Which functional should one use to compute how magnesium oxide resists stretching and shearing, if a single run has to serve? A cubic crystal has three elastic constants. $C_{11}$ measures the stiffness along a cube edge, $C_{12}$ the sideways stress that comes with such a strain, and $C_{44}$ the resistance to a shear that changes the right angles between the cube edges.

An experienced practitioner would go straight to r2SCAN. Elastic constants are second derivatives of the energy, and they depend strongly on the volume at which they are taken. PBE tends to make oxides too large and therefore too soft. PBEsol largely repairs the lattice, but it is still built from the density and its gradient alone. r2SCAN adds the kinetic-energy density and is expected to describe both the lattice and the bond stiffness well. A hybrid functional would chiefly improve the band gap, which matters little here, at a much higher price. Spin-orbit coupling is negligible for such light atoms. What all these levels lack is the motion of the nuclei, and a dearer functional doesn't supply it. With two atoms in the cell, r2SCAN is affordable, and PBEsol serves as a quick check of how much the choice matters.

The measured values come from "Determination of the full elastic tensor of single crystals using shear wave velocities by Brillouin spectroscopy" (2015, doi:10.2138/am-2015-5311). Light scattered by sound waves is shifted in frequency, which gives the sound velocity. Velocities in 37 directions of one platelet, at ambient conditions, were then fitted.

| quantity, as the paper describes it | measured | unit | conditions | method | source |
| --- | --- | --- | --- | --- | --- |
| elastic constant: C11, from shear velocities alone | 296.7 ± 1.3 | GPa | room temperature | Brillouin light scattering | this paper |
| elastic constant: C12, from shear velocities alone | 99.6 ± 1.5 | GPa | room temperature | Brillouin light scattering | this paper |
| elastic constant: C44, from shear velocities alone | 155.0 ± 0.2 | GPa | room temperature | Brillouin light scattering | this paper |

These fits use shear waves only, a method meant for high pressures, where the diamond window hides the compressional signal. The paper calls all three constants consistent with earlier work. For $C_{12}$ the agreement is the loosest: adding the compressional waves of the same platelet lowers it to 96.8 ± 0.4 GPa, and four earlier measurements cited there give 95.1 to 95.8 GPa. $C_{11}$ and $C_{44}$ hardly move between these fits. Shear waves alone suffice only on a well-chosen plane, though: on the three other platelets they gave a $C_{11}$ of 229 to 271 GPa. The scattering angle was calibrated partly on MgO itself, so agreement with the reference used for that is not fully independent.

The r2SCAN calculation was made with VASP, starting from an already relaxed cell.

Input file:

```
=== INCAR.step1 ===
PREC = Accurate ; ENCUT = 600
EDIFF = 1E-8 ; ISMEAR = 0
SIGMA = 0.03 ; LREAL = False
LASPH = True ; NELM = 80
ALGO = Normal ; ISIF = 3
LWAVE = False ; LCHARG = False
METAGGA = R2SCAN ; LMIXTAU = True
IBRION = 2 ; NSW = 40
EDIFFG = -0.002
=== INCAR.step2 ===
PREC = Accurate ; ENCUT = 600
EDIFF = 1E-8 ; ISMEAR = 0
SIGMA = 0.03 ; LREAL = False
LASPH = True ; NELM = 80
ALGO = Normal ; ISIF = 3
LWAVE = False ; LCHARG = False
METAGGA = R2SCAN ; LMIXTAU = True
IBRION = 6 ; NFREE = 2
POTIM = 0.015 ; NSW = 1
=== KPOINTS ===
regular mesh
0
Gamma
  12 12 12
=== POSCAR at the start ===
MgO
1.0
    0.0000000000      2.0964156981      2.0964156981
    2.0964156981      0.0000000000      2.0964156981
    2.0964156981      2.0964156981      0.0000000000
  Mg              O
     1     1
Direct
     0.0000000000000000    0.0000000000000000    0.0000000000000000
     0.5000000000000000    0.5000000000000000    0.5000000000000000
=== PAW datasets ===
Mg O (PBE set)
[the cell comes from an earlier relaxation]
```

Command:

```
cp INCAR.step1 INCAR
mpirun -np 1 vasp_std > vasp.out
cp CONTCAR POSCAR
cp INCAR.step2 INCAR
mpirun -np 1 vasp_std > vasp.out
```

What it prints ([...] marks what is left out):

```
--- OSZICAR ---
[last line of the first step]
   1 F= -.16165193E+02 E0= -.16165193E+02  d E =-.161652E+02
--- OUTCAR ---
The static configuration has the point symmetry O_h .
 Subroutine INISYM returns: Found 48 space group operations
 Found     72 irreducible k-points:
   k-points           NKPTS =     72   k-points in BZ     NKDIM =     72   number of bands    NBANDS=      8
[...]
 TOTAL ELASTIC MODULI (kBar)
 Direction    XX          YY          ZZ          XY          YZ          ZX
 XX        3216.5964    955.0703    955.0703     -0.0000     -0.0000     -0.0000
 YY         955.0703   3216.5964    955.0703      0.0000     -0.0000      0.0000
 ZZ         955.0703    955.0703   3216.5964     -0.0000      0.0000      0.0000
 XY          -0.0000      0.0000     -0.0000   1590.6063      0.0000      0.0000
 YZ          -0.0000     -0.0000      0.0000      0.0000   1590.6063      0.0000
 ZX          -0.0000      0.0000      0.0000      0.0000      0.0000   1590.6063
[...]
```

Time: 30 min of wall time (30 min of CPU time) on 1 MPI rank of AMD EPYC 9R45 96, shared host; peak memory 0.27 GiB.

The first step lets cell and atoms relax once more (`ISIF = 3`, `IBRION = 2`) and stops after one ionic step, as it should. In the second, `IBRION = 6` applies small strains and collects the stresses. The constants stand under `TOTAL ELASTIC MODULI` in kBar, so division by ten gives GPa: the XX–XX entry is $C_{11}$, XX–YY is $C_{12}$, and XY–XY is $C_{44}$. Every ion sits at a centre of inversion, so a uniform strain leaves no internal displacement to relax.

The check changes the functional (`GGA = PS`) and starts from the cell relaxed with it.

The input, as changes against the previous one (- removed, + added):

```diff
+INCAR.step1: GGA = PS
-INCAR.step1: LMIXTAU = T
-INCAR.step1: METAGGA = R2SCAN
+INCAR.step2: GGA = PS
-INCAR.step2: LMIXTAU = T
-INCAR.step2: METAGGA = R2SCAN
-POSCAR: 0.00000 2.09642 2.09642
-POSCAR: 2.09642 0.00000 2.09642
-POSCAR: 2.09642 2.09642 0.00000
+POSCAR: 0.00000 2.10392 2.10392
+POSCAR: 2.10392 0.00000 2.10392
+POSCAR: 2.10392 2.10392 0.00000
```

Run as:

```
cp INCAR.step1 INCAR
mpirun -np 1 vasp_std > vasp.out
cp CONTCAR POSCAR
cp INCAR.step2 INCAR
mpirun -np 1 vasp_std > vasp.out
```

What it prints ([...] marks what is left out):

```
--- OSZICAR ---
[last line of the first step]
   1 F= -.12515407E+02 E0= -.12515407E+02  d E =-.125154E+02
--- OUTCAR ---
The static configuration has the point symmetry O_h .
 Subroutine INISYM returns: Found 48 space group operations
 Found     72 irreducible k-points:
   k-points           NKPTS =     72   k-points in BZ     NKDIM =     72   number of bands    NBANDS=      8
[...]
 TOTAL ELASTIC MODULI (kBar)
 Direction    XX          YY          ZZ          XY          YZ          ZX
 XX        3003.9928    909.0744    909.0744      0.0000      0.0000      0.0000
 YY         909.0744   3003.9928    909.0744      0.0000     -0.0000      0.0000
 ZZ         909.0744    909.0744   3003.9928      0.0000      0.0000     -0.0000
 XY           0.0000      0.0000      0.0000   1460.4975      0.0000      0.0000
 YZ           0.0000     -0.0000      0.0000      0.0000   1460.4975      0.0000
 ZX           0.0000      0.0000     -0.0000      0.0000      0.0000   1460.4975
[...]
```

The run used 3.5 min of wall time (3.5 min of CPU time) on 1 MPI rank of Intel Xeon Platinum 8488C (Sapphire Rapids), shared host; peak memory 0.29 GiB.

Mesh, cutoff and strains are the same, so the two sets of constants can be compared directly.

| quantity | unit | measured | r2SCAN: value, miss | PBEsol: value, miss |
| --- | --- | --- | --- | --- |
| Elastic constant C11 | GPa | 296.7 ± 1.3 | 321.7, +25.0 (+8.4 %) | 300.4, +3.7 (+1.2 %) |
| Elastic constant C12 | GPa | 99.6 ± 1.5 | 95.5, −4.1 (−4.1 %) | 90.9, −8.7 (−8.7 %) |
| Elastic constant C44 | GPa | 155.0 ± 0.2 | 159.1, +4.1 (+2.6 %) | 146.0, −9.0 (−5.8 %) |
| CPU time of the runs behind the values | min |  | 30 (EPYC 9R45) | 3.5 (Xeon 8488C) |

r2SCAN is too stiff in $C_{11}$ and slightly so in $C_{44}$. Its $C_{12}$ looks low against the table, but it falls within the range of the earlier measurements, so, before any correction for the static cell, much of that miss may lie in the shear-only fit. PBEsol almost hits $C_{11}$ and is too soft in the other two.

The nuclei are static in these runs, and that has to be weighed first. Zero-point and thermal motion typically soften moduli by 1 to 5 %, which covers the r2SCAN excess in $C_{44}$ but not all of that in $C_{11}$. The cell offers a more specific estimate. The relaxed lattice constant is 4.193 Å with r2SCAN, 4.208 Å with PBEsol and 4.245 Å with PBE, against 4.211 Å from room-temperature structures. The r2SCAN cell is thus 1.3 % too small in volume, about what the missing vibrations would account for. Judged by its computed bulk modulus of 170.9 GPa, this amounts to a compression of roughly 2 GPa.

The paper also measured the same platelet under pressure, and at 5.8 GPa $C_{11}$ had risen to 352.8 ± 3.6 GPa. By that slope the small cell is worth roughly 20 GPa in $C_{11}$, 4 GPa in $C_{44}$ and 3 GPa in $C_{12}$, the last two with wide errors. Most of the excess in $C_{11}$ and $C_{44}$ would then come from the cell, while $C_{12}$ would end a few GPa below the earlier measurements and further below the value in the table. This is an argument from measured slopes; an r2SCAN run at the room-temperature lattice constant would test it.

The same reasoning doesn't rescue PBEsol. Its volume is only 0.2 % below the reference, so the cell cannot account for a $C_{44}$ that is 9.0 GPa too low, and thermal softening would widen that gap. The functional is the likely cause, with a possible share from the frozen cores of the datasets. Its close $C_{11}$ may owe something to cancellation, since a static cell ought to be smaller than the room-temperature one.

PBE was run as well.

| quantity | unit | measured | PBE: value, miss |
| --- | --- | --- | --- |
| Elastic constant C11 | GPa | 296.7 ± 1.3 | 275.1, −21.6 (−7.3 %) |
| Elastic constant C12 | GPa | 99.6 ± 1.5 | 90.2, −9.4 (−9.4 %) |
| Elastic constant C44 | GPa | 155.0 ± 0.2 | 143.2, −11.8 (−7.6 %) |
| CPU time of the runs behind the values | min |  | 3.2 (Xeon 8559C) |

Its cell is 2.4 % too large in volume, which by the same slopes would lower $C_{11}$ by more than the miss seen, but $C_{44}$ by only about half of it. $C_{44}$ therefore remains too low with both PBE and PBEsol even after the cell is allowed for. The three $C_{12}$ values span 5.3 GPa, too little to rank the levels once thermal effects and the spread of the measurements are considered. An LDA run of the elastic constants was planned but did not finish in time.

Going straight to r2SCAN paid for $C_{44}$, where it misses by +2.6 % against −5.8 % for PBEsol and −7.6 % for PBE. It did not pay for $C_{11}$, where PBEsol misses by only +1.2 % and even PBE misses by slightly less than r2SCAN, both in fewer CPU minutes, though on other processors. If a single run has to serve, the choice therefore depends on the constant wanted: r2SCAN for $C_{44}$, PBEsol for $C_{11}$ as it comes out of a static run. The advantage of r2SCAN does not extend to the crystal's other shear constant, $(C_{11}-C_{12})/2$: the measured values give about 99 GPa, r2SCAN 113 GPa, PBEsol 105 GPa and PBE 92 GPa. These too are static values, and by the measured slopes the small cell would account for more than half of the r2SCAN excess.
